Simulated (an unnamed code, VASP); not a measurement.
# Cross-check of SnS between VASP and the unnamed code, part 2 of 2

One calculation is typed for both programs; each brings its own data sets. How far apart do they land? Of the first pair: The structure shown is the start of the unnamed-code relaxation below; VASP solves that cell, so the two are compared at the walk's first step.

VASP 6.6.1 and the unnamed code.

So far: The starting structure; the unnamed code: relaxation, PBEsol with D3(BJ); VASP: single point, PBEsol with D3(BJ), start cell, pair 1.

## Step 3: VASP: single point, PBEsol with D3(BJ), start cell, pair 1 (continued)

Level of this step: PBEsol with D3(BJ); plane waves and PAW (S, Sn_d) (VASP).

Numbers of over 12 decimals in the logs are rounded to 6 here.

From OUTCAR (step 3):

```text
ion  position               nearest neighbor table
   1  0.858  0.250  0.485-   7 2.55   8 2.67   8 2.67   8 2.85   8 2.85   5 3.23
   2  0.642  0.750  0.985-   8 2.55   7 2.67   7 2.67   7 2.85   7 2.85   6 3.23
   3  0.358  0.250  0.015-   5 2.55   6 2.67   6 2.67   6 2.85   6 2.85   7 3.23
   4  0.142  0.750  0.515-   6 2.55   5 2.67   5 2.67   5 2.85   5 2.85   8 3.23
   5  0.117  0.250  0.047-   3 2.55   4 2.67   4 2.67   4 2.85   4 2.85   8 3.16   8 3.16   1 3.23

  LATTYP: Found a simple orthorhombic cell.
 ALAT       =     3.8544710000
 B/A-ratio  =     1.0142818561
 C/A-ratio  =     2.7466072517

 Subroutine GETGRP returns: Found  8 space group operations
 (whereof  2 operations were pure point group operations)

The static configuration has the point symmetry S_2 .
 The point group associated with its full space group is D_2h.

 Found     75 irreducible k-points:

   k-points           NKPTS =     75   k-points in BZ     NKDIM =     75   number of bands    NBANDS=     49

   dimension x,y,z NGX =    70 NGY =   28 NGZ =   28
   dimension x,y,z NGXF=   140 NGYF=   56 NGZF=   56

   ENCUT  =  400.0 eV  29.40 Ry    5.42 a.u.  17.26  6.29  6.38*2*pi/ulx,y,z

   NELECT =      80.0000    total number of electrons

 k-points in reciprocal lattice and weights: Automatic mesh
   0.00000000  0.00000000  0.00000000       0.004
   0.25000000  0.00000000  0.00000000       0.008
   0.50000000  0.00000000  0.00000000       0.004
   0.00000000  0.12500000  0.00000000       0.008
   0.25000000  0.12500000  0.00000000       0.016
   0.50000000  0.12500000  0.00000000       0.008
   0.00000000  0.25000000  0.00000000       0.008
   0.25000000  0.25000000  0.00000000       0.016
   0.50000000  0.25000000  0.00000000       0.008
[...]
0.25000000  0.50000000  0.50000000       0.008
   0.50000000  0.50000000  0.50000000       0.004

 average (electrostatic) potential at core
       1 -83.1642       2 -83.1642       3 -83.1642       4 -83.1642       5 -98.0844
       6 -98.0844       7 -98.0844       8 -98.0844

 E-fermi :   9.0474

 k-point     1 :       0.0000    0.0000    0.0000
  band No.  band energies     occupation
    ...
     37       6.2199      2.00000
     38       7.1853      2.00000
     39       7.6703      2.00000
     40       7.7418      2.00000
     41       8.8405      2.00000
     42      11.6270      0.00000
     43      11.8160      0.00000
     44      12.4329      0.00000
     45      12.5260      0.00000
     46      12.5312      0.00000
    ...

 k-point     2 :       0.2500    0.0000    0.0000
  band No.  band energies     occupation
    ...
     36       5.9622      2.00000
     37       6.1242      2.00000
     38       6.2063      2.00000
     39       7.6949      2.00000
     40       7.7443      2.00000
     41       9.9767      0.00000
     42      11.4368      0.00000
     43      11.5385      0.00000
     44      12.5473      0.00000
     45      12.6297      0.00000
    ...

 k-point     3 :       0.5000    0.0000    0.0000
  band No.  band energies     occupation
    ...
     36       5.7038      2.00000
     37       5.8681      2.00000
     38       5.8681      2.00000
     39       7.7319      2.00000
     40       7.7319      2.00000
     41      11.3031      0.00000
     42      11.3031      0.00000
     43      11.6670      0.00000
     44      11.6670      0.00000
     45      12.9182      0.00000
    ...

 Edisp (eV)   -2.98622

  Total       7.18089     7.00743     7.12988     0.00000     0.00000     0.00000
  in kB      72.11726    70.37522    71.60498     0.00000     0.00000     0.00000
  external pressure =       71.37 kB  Pullay stress =        0.00 kB

  energy-cutoff  :      400.00
  volume of cell :      159.53
      direct lattice vectors                 reciprocal lattice vectors
    10.586718000  0.000000000  0.000000000     0.094457980  0.000000000  0.000000000
     0.000000000  3.854471000  0.000000000     0.000000000  0.259438974  0.000000000
     0.000000000  0.000000000  3.909520000     0.000000000  0.000000000  0.255785877

 POSITION                                       TOTAL-FORCE (eV/Angst)
 -----------------------------------------------------------------------------------
      9.08074      0.96362      1.89636         0.079579     -0.000000     -0.028975
      6.79934      2.89085      3.85112        -0.079579     -0.000000     -0.028975
      3.78738      0.96362      0.05840         0.079579     -0.000000      0.028975
      1.50598      2.89085      2.01316        -0.079579      0.000000      0.028975
      1.23801      0.96362      0.18558        -0.108752     -0.000000     -0.036543
      4.05535      2.89085      2.14034         0.108752      0.000000     -0.036543
      6.53137      0.96362      1.76918        -0.108752     -0.000000      0.036543
      9.34871      2.89085      3.72394         0.108752     -0.000000      0.036543
 -----------------------------------------------------------------------------------
    total drift:                                0.002179     -0.000975     -0.000690

  FREE ENERGIE OF THE ION-ELECTRON SYSTEM (eV)
  ---------------------------------------------------
  free  energy   TOTEN  =       -40.6445061096 eV

  energy  without entropy=      -40.6443908323  energy(sigma->0) =      -40.64444847

 total charge
# of ion       s       p       d       tot
------------------------------------------
    1        1.353   2.348   0.000   3.701
    2        1.353   2.348   0.000   3.701
    3        1.353   2.348   0.000   3.701
    4        1.353   2.348   0.000   3.701
    5        1.328   0.836  10.052  12.216
    6        1.328   0.836  10.052  12.216
    7        1.328   0.836  10.052  12.216
    8        1.328   0.836  10.052  12.216
--------------------------------------------------
tot         10.726  12.737  40.206  63.669

[... 3 further parts left out ...]
```

The run ends at a pressure of 7.14 GPa, with forces up to 0.11 eV/Å.

## Step 4: Differences

Known differences besides the potentials themselves: the cutoff is 420 eV in the unnamed code and 400 eV in VASP; the unnamed code makes its cores anew for this functional, VASP keeps those of its PBE data sets. Total energies have different zeros and are not compared.

Forces (eV/Å; atoms numbered as in POSCAR):

```
atom        unnamed x, y, z           VASP x, y, z
  S1   0.077, 0.000, -0.027   0.080, 0.000, -0.029
  S2  -0.077, 0.000, -0.027  -0.080, 0.000, -0.029
  S3    0.077, 0.000, 0.027    0.080, 0.000, 0.029
  S4   -0.077, 0.000, 0.027   -0.080, 0.000, 0.029
 Sn5  -0.102, 0.000, -0.033  -0.109, 0.000, -0.037
 Sn6   0.102, 0.000, -0.033   0.109, 0.000, -0.037
 Sn7   -0.102, 0.000, 0.033   -0.109, 0.000, 0.037
 Sn8    0.102, 0.000, 0.033    0.109, 0.000, 0.037
```

The forces differ by 3.4 meV/Å r.m.s., which is 5.8 % of the r.m.s. force of 0.058 eV/Å (both taken over all components).

## Step 5: unnamed code: relaxation, PBEsol with D3(BJ)

This run makes the geometry at which the two programs are then compared.

The structure compared here is the end of the unnamed-code relaxation.

This is the run of step 2 again, met here at its other cell.

## Step 6: VASP: single point, PBEsol with D3(BJ), cell relaxed in part, pair 2

The same cell, functional, mesh and smearing now go to VASP, with its own data sets.

INCAR

```
SYSTEM = SnS
PREC = Accurate
ENCUT = 500
EDIFF = 1E-06
NELM = 120
ISMEAR = 0
SIGMA = 0.02
LREAL = .FALSE.
ALGO = Normal
GGA = PS
IVDW = 12
NBANDS = 49
LORBIT = 11
LWAVE = .FALSE.
LCHARG = .FALSE.
ISIF = 2
LASPH = .TRUE.
GGA_COMPAT = .FALSE.
KPAR = 2
```

POSCAR

```
SnS
1.0
   10.5992100069      0.0000000000      0.0000000000
    0.0000000000      3.8591146268      0.0000000000
    0.0000000000      0.0000000000      3.9002131135
S Sn
4 4
Direct
    0.8584698517      0.2500000000      0.4918904055
    0.6415301483      0.7500000000      0.9918904055
    0.3584698517      0.2500000000      0.0081095945
    0.1415301483      0.7500000000      0.5081095945
    0.1170556339      0.2500000000      0.0247601602
    0.3829443661      0.7500000000      0.5247601602
    0.6170556339      0.2500000000      0.4752398398
    0.8829443661      0.7500000000      0.9752398398
```

KPOINTS

```
Automatic mesh
0
Gamma
4 8 8
0 0 0
```

The projector-augmented-wave data sets are S and Sn_d (PBE family, release 64).

Launch:

```
$ mpirun -np 2 vasp_std
```

Log:

```text
[banner, memory and clock lines left out]
running    2 mpi-ranks, on    1 nodes
[...]
[... a notice as in an earlier step ...]

 LDA part: xc-table for (Slater+PW92), standard interpolation
 POSCAR, INCAR and KPOINTS ok, starting setup
[...]
entering main loop
       N       E                     dE             d eps       ncg     rms          rms(c)
DAV:   1     0.916762854146E+03    0.91676E+03   -0.36255E+04  7878   0.230E+03
DAV:   2     0.127993054325E+03   -0.78877E+03   -0.76349E+03  7350   0.650E+02
DAV:   3    -0.263686284984E+02   -0.15436E+03   -0.14665E+03  8532   0.218E+02
DAV:   4    -0.381269641223E+02   -0.11758E+02   -0.11501E+02  8847   0.596E+01
[...]
DAV:  11    -0.376638741607E+02   -0.23518E-04   -0.14066E-04  9872   0.637E-02    0.246E-02
DAV:  12    -0.376638714971E+02    0.26636E-05   -0.43013E-05 10119   0.386E-02    0.714E-03
DAV:  13    -0.376638710439E+02    0.45316E-06   -0.44982E-06  7356   0.130E-02
   1 F= -.40650340E+02 E0= -.40650296E+02  d E =-.882449E-04
```

Hardware: 2 MPI ranks of Intel Xeon Platinum 8375C at 2.90GHz (Ice Lake), shared host.

Parts of OUTCAR (step 6):

```text
 Edisp (eV)   -2.98647

  Total       6.64988     6.72462     6.75131     0.00000     0.00000     0.00000
  in kB      66.78436    67.53495    67.80305     0.00000     0.00000     0.00000
  external pressure =       67.37 kB  Pullay stress =        0.00 kB

 POSITION                                       TOTAL-FORCE (eV/Angst)
 -----------------------------------------------------------------------------------
      9.09910      0.96478      1.91848         0.002611     -0.000000     -0.000958
      6.79971      2.89434      3.86858        -0.002611     -0.000000     -0.000958
      3.79950      0.96478      0.03163         0.002611     -0.000000      0.000958
      1.50011      2.89434      1.98174        -0.002611     -0.000000      0.000958
      1.24070      0.96478      0.09657        -0.004380      0.000000     -0.001373
      4.05891      2.89434      2.04668         0.004380      0.000000     -0.001373
      6.54030      0.96478      1.85354        -0.004380      0.000000      0.001373
      9.35851      2.89434      3.80364         0.004380     -0.000000      0.001373
 -----------------------------------------------------------------------------------
    total drift:                               -0.000000      0.000000      0.000000

  FREE ENERGIE OF THE ION-ELECTRON SYSTEM (eV)
  ---------------------------------------------------
  free  energy   TOTEN  =       -40.6503399952 eV

  energy  without entropy=      -40.6502517502  energy(sigma->0) =      -40.65029587

[... 1 part as in an earlier step ...]

[... 2 further parts left out ...]
[key lines of the parts left out:]
E-fermi :   9.0059
```

The run ends at a pressure of 6.74 GPa, with forces up to 0.0046 eV/Å.

## Step 7: Side by side

What differs besides the data sets and the points named for the pairs above, as far as they apply: the cutoff is 420 eV in the unnamed code and 500 eV in VASP; the unnamed code's pressure holds a Pulay correction, VASP's none. Total energies have different zeros and are not compared.

The two programs side by side:

```
      quantity  unnamed  VASP  difference
pressure (GPa)    6.72  6.74       -0.02
```

The largest component of a force difference here is 4 meV/Å.

## Step 8: Results

```yaml
r_m_s_force_difference_single_point_pbesol_with_d3_bj_start_cell_pair_1: 3.4 meV/Å
difference_in_pressure_single_point_pbesol_with_d3_bj_cell_relaxed_in_part_pair_2: -0.016 GPa
```

**Reading.** The r.m.s. force difference is 3.4 meV/Å (single point, PBEsol with D3(BJ), start cell, pair 1), within the 12 meV/Å picked in this series as the mark of a large difference. Such differences can come from data sets, numerical settings and the points named under the comparisons, not from the functional's error against experiment.

[Lines on the potential files, build, host, timing and source positions are cut from VASP's logs without a mark.]

[Logs are printed without paths, hosts, clocks, repeated set-up lines and the standing remarks that a program may print on its own settings, such as how far it seeks lower states.]

[Hosts, paths, dates, database ids (printed as entryN), source tags and the programs' standing remarks are cut or masked in the printed files.]

[VASP runs that did not converge can be left out without a line of their own.]
